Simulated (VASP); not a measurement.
# Ta3Ru (I4mm) in VASP: a series of runs

Ta3Ru is run at these levels: PBEsol; tasks: single point.

All numbers are computed with VASP 6.6.1; they aren't measurements. Logs are shortened: lines on timing, memory, paths and dates and some standing lists are left out, and cuts for length are marked.

### Step 1. The cell of the first run

It takes space group I4mm (No. 107, tetragonal). Conventional cell: a = 4.520 Å, b = 4.520 Å, c = 6.392 Å, α = 90.00°, β = 90.00°, γ = 90.00°. Within 3.6 Å of Ta (site symmetry 2mm) lie 10 Ta at 2.76 to 3.20 Å and 4 Ru at 2.77 Å. Within 3.6 Å of Ta (site symmetry 4mm) lie 8 Ta at 2.76 to 2.78 Å and 6 Ru at 3.18 to 3.22 Å. Ru (site symmetry 4mm) has 14 Ta at 2.77 to 3.22 Å within 3.6 Å.

### Step 2. Single point, PBEsol (atom 3 (Ta) moved -0.020 Å along Cartesian [0 1 0])

Contents of INCAR:

```
PREC = Accurate ; ENCUT = 520
EDIFF = 1E-7 ; ISMEAR = 0
SIGMA = 0.15 ; LREAL = False
LASPH = True ; NELM = 100
ALGO = Fast ; ISIF = 2
LWAVE = False ; LCHARG = False
GGA = PS ; NBANDS = 32
```

Contents of KPOINTS:

```
Automatic mesh
0
Gamma
  14 14 14
```

Contents of POSCAR:

```
Ta3Ru
1.0
    0.0000000000      3.1961400299      3.1961400299
    3.1961400299      0.0000000000      3.1961400299
    3.1961400299      3.1961400299      0.0000000000
Ta Ru
3 1
Direct
    0.2500000000      0.2500000000      0.2500000000
    0.7500000000      0.7500000000      0.7500000000
    0.4968712259      0.5031287741      0.4968712259
    0.0000000000      0.0000000000      0.0000000000
```

Potentials or basis: VASP PAW PBE potentials, release 64 (Ta_pv, Ru_pv).

Launch:

```bash
> cat potpaw_PBE.64/Ta_pv/POTCAR potpaw_PBE.64/Ru_pv/POTCAR > POTCAR
> mpirun -np 1 vasp_std > vasp.out
```

OUTCAR:

```text
PREC = Accurate
   ENCUT = 520
   EDIFF = 1E-7
   ISMEAR = 0
   LREAL = False
   LASPH = True
   NELM = 100
   ISIF = 2
   GGA = PS

 ion  position               nearest neighbor table
   1  0.250  0.250  0.250-   3 2.76   3 2.76   4 2.77   4 2.77   4 2.77   4 2.77   3 2.78   3 2.78
                             2 3.20   2 3.20   2 3.20   2 3.20   2 3.20   2 3.20
   2  0.750  0.750  0.750-   3 2.76   3 2.76   4 2.77   4 2.77   4 2.77   4 2.77   3 2.78   3 2.78
                             1 3.20   1 3.20   1 3.20   1 3.20   1 3.20   1 3.20
   3  0.497  0.503  0.497-   1 2.76   1 2.76   2 2.76   2 2.76   2 2.78   1 2.78   2 2.78   1 2.78
                             4 3.18   4 3.20   4 3.20   4 3.20   4 3.20   4 3.22
   4  0.000  0.000  0.000-   2 2.77   2 2.77   2 2.77   1 2.77   1 2.77   1 2.77   2 2.77   1 2.77
                             3 3.18   3 3.20   3 3.20   3 3.20   3 3.20   3 3.22

  LATTYP: Found a face centered cubic cell.
 ALAT       =     6.3922800598

  Lattice vectors:

 A1 = (   0.0000000000,   3.1961400299,   3.1961400299)
 A2 = (   3.1961400299,   0.0000000000,   3.1961400299)
 A3 = (   3.1961400299,   3.1961400299,   0.0000000000)

Analysis of symmetry for initial positions (statically):
=====================================================================
 Subroutine PRICEL returns:
 Original cell was already a primitive cell.

 Routine SETGRP: Setting up the symmetry group for a
 face centered cubic supercell.

 Subroutine GETGRP returns: Found  8 space group operations
 (whereof  8 operations were pure point group operations)
 out of a pool of 48 trial point group operations.

The static configuration has the point symmetry C_4v.

Analysis of symmetry for dynamics (positions and initial velocities):
=====================================================================
 Subroutine PRICEL returns:
 Original cell was already a primitive cell.

 Routine SETGRP: Setting up the symmetry group for a
 face centered cubic supercell.

 Subroutine GETGRP returns: Found  8 space group operations
 (whereof  8 operations were pure point group operations)
 out of a pool of 48 trial point group operations.

The dynamic configuration has the point symmetry C_4v.

 Subroutine INISYM returns: Found  8 space group operations
 (whereof  8 operations are pure point group operations),
 and found     1 'primitive' translations

----------------------------------------------------------------------------------------

                                     Primitive cell

  volume of cell :      65.2991

  direct lattice vectors                    reciprocal lattice vectors
     0.000000000  3.196140030  3.196140030    -0.156438703  0.156438703  0.156438703
     3.196140030  0.000000000  3.196140030     0.156438703 -0.156438703  0.156438703
     3.196140030  3.196140030  0.000000000     0.156438703  0.156438703 -0.156438703

  length of vectors
     4.520024578  4.520024578  4.520024578     0.270959781  0.270959781  0.270959781

  position of ions in fractional coordinates (direct lattice)
     0.250000000  0.250000000  0.250000000
     0.750000000  0.750000000  0.750000000
     0.496871226  0.503128774  0.496871226
     0.000000000  0.000000000  0.000000000

  ion indices of the primitive-cell ions
   primitive index   ion index
                 1           1
                 2           2
                 3           3
                 4           4

----------------------------------------------------------------------------------------

 KPOINTS: Automatic mesh

Automatic generation of k-mesh.
 Grid dimensions read from file:
 generate k-points for:   14   14   14

 Generating k-lattice:

  Cartesian coordinates                     Fractional coordinates (reciprocal lattice)
    -0.011174193  0.011174193  0.011174193     0.071428571  0.000000000  0.000000000
     0.011174193 -0.011174193  0.011174193     0.000000000  0.071428571  0.000000000
     0.011174193  0.011174193 -0.011174193     0.000000000  0.000000000  0.071428571

  Length of vectors
     0.019354270  0.019354270  0.019354270

  Shift w.r.t. Gamma in fractional coordinates (k-lattice)
     0.000000000  0.000000000  0.000000000

 Subroutine IBZKPT returns following result:
 ===========================================

 Found    244 irreducible k-points:

 Following reciprocal coordinates:
            Coordinates               Weight
  0.000000  0.000000  0.000000      1.000000
  0.071429  0.000000  0.000000      8.000000
  0.142857  0.000000  0.000000      8.000000
  0.214286  0.000000  0.000000      8.000000
  0.285714  0.000000  0.000000      8.000000
  0.357143  0.000000  0.000000      8.000000
[... 16 lines left out ...]
 -0.428571  0.071429  0.000000     16.000000
  0.071429  0.000000 -0.428571      8.000000
 [... further k-points ...]
   k-points           NKPTS =    244   k-points in BZ     NKDIM =    244   number of bands    NBANDS=     32
   number of dos      NEDOS =    301   number of ions     NIONS =      4
   total plane-waves  NPLWV =  46656
   dimension x,y,z NGX =    36 NGY =   36 NGZ =   36
   dimension x,y,z NGXF=    72 NGYF=   72 NGZF=   72
   ions per type =               3   1
   NGX,Y,Z   is equivalent  to a cutoff of  13.24, 13.24, 13.24 a.u.
   NGXF,Y,Z  is equivalent  to a cutoff of  26.48, 26.48, 26.48 a.u.
 SYSTEM =  unknown system
   PREC   = accura    normal or accurate (medium, high low for compatibility)
   ISTART =      0    job   : 0-new  1-cont  2-samecut
   ICHARG =      2    charge: 1-file 2-atom 10-const
   ISPIN  =      1    spin polarized calculation?
   LNONCOLLINEAR =      F non collinear calculations
   LSORBIT =      F    spin-orbit coupling
   LASPH  =      T    aspherical Exc in radial PAW
   ENCUT  =  520.0 eV  38.22 Ry    6.18 a.u.   8.40  8.40  8.40*2*pi/ulx,y,z
   NELM   =    100;   NELMIN=  2; NELMDL= -5     # of ELM steps
   EDIFF  = 0.1E-06   stopping-criterion for ELM
   LREAL  =      F    real-space projection
   EDIFFG = 0.1E-05   stopping-criterion for IOM
   NSW    =      0    number of steps for IOM
   IBRION =     -1    ionic relax: 0-MD 1-quasi-New 2-CG
   NFREE  =      0    steps in history (QN), initial steepest desc. (CG)
   ISIF   =      2    stress and relaxation
   ISYM   =      2    0-nonsym 1-usesym 2-fastsym
   POTIM  = 0.5000    time-step for ionic-motion
   TEBEG  =    0.0;   TEEND  =   0.0 temperature during run
   PSTRESS=    0.0 pullay stress
   NELECT =      47.0000    total number of electrons
   NUPDOWN=      -1.0000    fix difference up-down
   EMIN   =  10.00;   EMAX   =-10.00  energy-range for DOS
   EFERMI =   0.00;   METHOD = LEGACY
   ISMEAR =     0;   SIGMA  =   0.15  broadening in eV -4-tet -1-fermi 0-gaus
   EFERMI_NEDOS =   21; number of points for ismear=-14 and -15
   IALGO  =     68    algorithm
   IMIX   =      4    mixing-type and parameters
     AMIX     =   0.40;   BMIX     =  1.00
     AMIX_MAG =   1.60;   BMIX_MAG =  1.00
  volume/ion in A,a.u.               =      16.32       110.17
  Fermi-wavevector in a.u.,A,eV,Ry     =   1.467140  2.772493 29.286550  2.152501
  Thomas-Fermi vector in A             =   2.582794
   LORBIT       =      0    0 simple, 1 ext, 2 COOP (PROOUT), +10 PAW based schemes
   GGA     = PS    functional components
   LHFCALC =     F    Hartree Fock is set to
   AEXX    =    0.0000 exact exchange contribution
   IVDW    =     0    specifies the selected vdW correction
   LEPSILON=     F    determine dielectric tensor
   LRPA    =     F    only Hartree local field effects (RPA)
 non-spin polarized calculation
 RMM-DIIS sequential band-by-band and
 Gauss-broadening in eV      SIGMA  =   0.15
  energy-cutoff  :      520.00
  volume of cell :       65.30
 maximum number of plane-waves:      1807
 NGX is ok and might be reduce to    36
   NGX = 17   NGY = 17   NGZ = 17

 number of electron      47.0000000 magnetization

 Free energy of the ion-electron system (eV)
  ---------------------------------------------------
  ext. energy  EPLUGINS =         0.00000000
  ---------------------------------------------------
  free energy    TOTEN  =       -48.68894483 eV

  energy without entropy =      -48.66334869  energy(sigma->0) =      -48.67614676

 E-fermi :   7.3336     XC(G=0): -13.2339

 val. band max:        7.3332671063   @ k =   0.2857   0.2857   0.0000
 cond. band min:       7.3337302128   @ k =   0.2857   0.0000   0.2857
 fundamental gap:      0.0004631064
 Fermi energy:         7.3336492789

 k-point     1 :       0.0000    0.0000    0.0000
  band No.  band energies     occupation
      1     -35.4130      2.00000
      2     -35.4130      2.00000
      3     -35.4130      2.00000
      4     -26.7769      2.00000
      5     -26.7769      2.00000
      6     -26.7707      2.00000
[... 24 lines left out ...]
     31      12.9249      0.00000
     32      12.9262      0.00000

 k-point     2 :       0.0714    0.0000    0.0000
  band No.  band energies     occupation
      1     -35.4131      2.00000
      2     -35.4131      2.00000
      3     -35.4130      2.00000
      4     -26.8209      2.00000
      5     -26.7942      2.00000
      6     -26.7897      2.00000
[... 24 lines left out ...]
     31      12.3406      0.00000
     32      12.9214      0.00000

 k-point     3 :       0.1429    0.0000    0.0000
  band No.  band energies     occupation
      1     -35.4134      2.00000
      2     -35.4134      2.00000
      3     -35.4130      2.00000
      4     -26.8630      2.00000
      5     -26.8232      2.00000
      6     -26.8201      2.00000
[... 24 lines left out ...]
     31      12.0057      0.00000
     32      12.8421      0.00000

 k-point     4 :       0.2143    0.0000    0.0000
  band No.  band energies     occupation
      1     -35.4138      2.00000
      2     -35.4138      2.00000
      3     -35.4129      2.00000
      4     -26.8841      2.00000
      5     -26.8517      2.00000
      6     -26.8489      2.00000
[... 654 lines left out ...]
     31      11.6357      0.00000
     32      11.9662      0.00000

 k-point    23 :      -0.4286    0.0714    0.0000
  band No.  band energies     occupation
      1     -35.4150      2.00000
      2     -35.4149      2.00000
      3     -35.4126      2.00000
      4     -26.9190      2.00000
      5     -26.9092      2.00000
      6     -26.8501      2.00000
[... 24 lines left out ...]
     31      11.6363      0.00000
     32      11.8343      0.00000

 k-point    24 :       0.0714    0.0000   -0.4286
  band No.  band energies     occupation
      1     -35.4150      2.00000
      2     -35.4149      2.00000
      3     -35.4126      2.00000
      4     -26.9168      2.00000
      5     -26.9113      2.00000
      6     -26.8503      2.00000
[... 24 lines left out ...]
     31      11.6321      0.00000
     32      11.8294      0.00000

 [... further k-points ...]

------------------------ aborting loop because EDIFF is reached ----------------------------------------

  FORCE on cell =-STRESS in cart. coord.  units (eV):
  Direction    XX          YY          ZZ          XY          YZ          ZX
  --------------------------------------------------------------------------------------
  -------------------------------------------------------------------------------------
  Total        0.1407627      0.1391443      0.1407627      0.0000000      0.0000000     -0.0000000
  in kB        3.4537486      3.4140409      3.4537486      0.0000000      0.0000000     -0.0000000
  external PRESSURE =       3.4405127 kB  Pullay stress =       0.0000000 kB

 VOLUME and BASIS-vectors are now :
 -----------------------------------------------------------------------------
  energy-cutoff  :      520.00
  volume of cell :       65.30
      direct lattice vectors                 reciprocal lattice vectors
     0.000000000  3.196140030  3.196140030    -0.156438703  0.156438703  0.156438703
     3.196140030  0.000000000  3.196140030     0.156438703 -0.156438703  0.156438703
     3.196140030  3.196140030  0.000000000     0.156438703  0.156438703 -0.156438703

 POSITION                                       TOTAL-FORCE (eV/Angst)
 -----------------------------------------------------------------------------------
      1.59807      1.59807      1.59807         0.000000     -0.134183      0.000000
      4.79421      4.79421      4.79421         0.000000     -0.134183      0.000000
      3.19614      3.17614      3.19614         0.000000      0.344644      0.000000
      0.00000      0.00000      0.00000         0.000000     -0.076278      0.000000
 -----------------------------------------------------------------------------------
    total drift:                               -0.000000     -0.000051     -0.000000

  FREE ENERGIE OF THE ION-ELECTRON SYSTEM (eV)
  ---------------------------------------------------
  free  energy   TOTEN  =       -48.6889448268 eV

  energy  without entropy=      -48.6633486925  energy(sigma->0) =      -48.67614676
```

It took 7.5 min on 1 thread of Intel Xeon Platinum 8488C (Sapphire Rapids), shared host; peak memory 0.54 GiB.

What came out:

| Item | Value |
| --- | --- |
| Free energy | -48.6889 eV |
| Pressure | 0.3 GPa |
| Largest force | 0.345 eV/Å |

Forces in eV/Å, atoms in the order of the input:
```
Ta   0.000 -0.134  0.000
Ta   0.000 -0.134  0.000
Ta   0.000  0.345  0.000
Ru   0.000 -0.076  0.000
```

Caveat: the cell differs from its parent crystal (atom 3 (Ta) moved -0.020 Å along Cartesian [0 1 0]); the PAW data sets were made with another functional, which shifts forces and pressure a little; spin-orbit coupling is left out, which moves the levels of the heavy elements.

### Step 3. Single point, PBEsol (atom 3 (Ta) moved +0.090 Å along Cartesian [0 1 0])

Contents of INCAR:

```
PREC = Accurate
ENCUT = 520
EDIFF = 1E-6
ISMEAR = 0
SIGMA = 0.15
LREAL = False
LASPH = True
NELM = 100
ALGO = Fast
ISIF = 2
LWAVE = False
LCHARG = False
GGA = PS
NBANDS = 32
```

KPOINTS is that of step 2.

POSCAR, as its differences from that of step 2:

```diff
@@ -10,3 +10,3 @@
     0.7500000000      0.7500000000      0.7500000000
-    0.4968712259      0.5031287741      0.4968712259
+    0.5140794832      0.4859205168      0.5140794832
     0.0000000000      0.0000000000      0.0000000000
```

Potentials or basis: VASP PAW PBE potentials, release 64 (Ta_pv, Ru_pv).

Launch:

```bash
> cat potpaw_PBE.64/Ta_pv/POTCAR potpaw_PBE.64/Ru_pv/POTCAR > POTCAR
> mpirun -np 1 vasp_std > vasp.out
```

Run time: 6.4 min. Hardware: 1 thread of Intel Xeon Platinum 8488C (Sapphire Rapids), shared host; peak memory 0.54 GiB.

It converged, with:

* Free energy: -48.6229 eV
* Pressure: 0.7 GPa
* Largest force: 1.539 eV/Å

Forces on the atoms (eV/Å):
```
Ta   0.000  0.594  0.000
Ta   0.000  0.594  0.000
Ta   0.000 -1.539  0.000
Ru   0.000  0.351  0.000
```

Stress tensor (GPa, compression positive):
```
0.73 0.00 0.00
0.00 0.66 0.00
0.00 0.00 0.73
```

Levels at points of the mesh, in eV from the Fermi level:
```
           k point  band 22  band 23  band 24  band 25  band 26  band 27
(0.00, 0.00, 0.00)    -0.19    -0.13    -0.13     1.00     1.02     4.55
(0.50, 0.00, 0.00)    -1.89    -1.50    -1.46     1.72     1.73     2.70
(0.50, 0.50, 0.00)    -0.15     0.33     0.75     0.87     0.89     1.61
(0.50, 0.00, 0.50)    -0.21     0.41     0.82     0.82     0.88     1.63
```

Caveat: the cell differs from its parent crystal (atom 3 (Ta) moved +0.090 Å along Cartesian [0 1 0]); the PAW data sets were made with another functional, which shifts forces and pressure a little; spin-orbit coupling is left out, which moves the levels of the heavy elements.
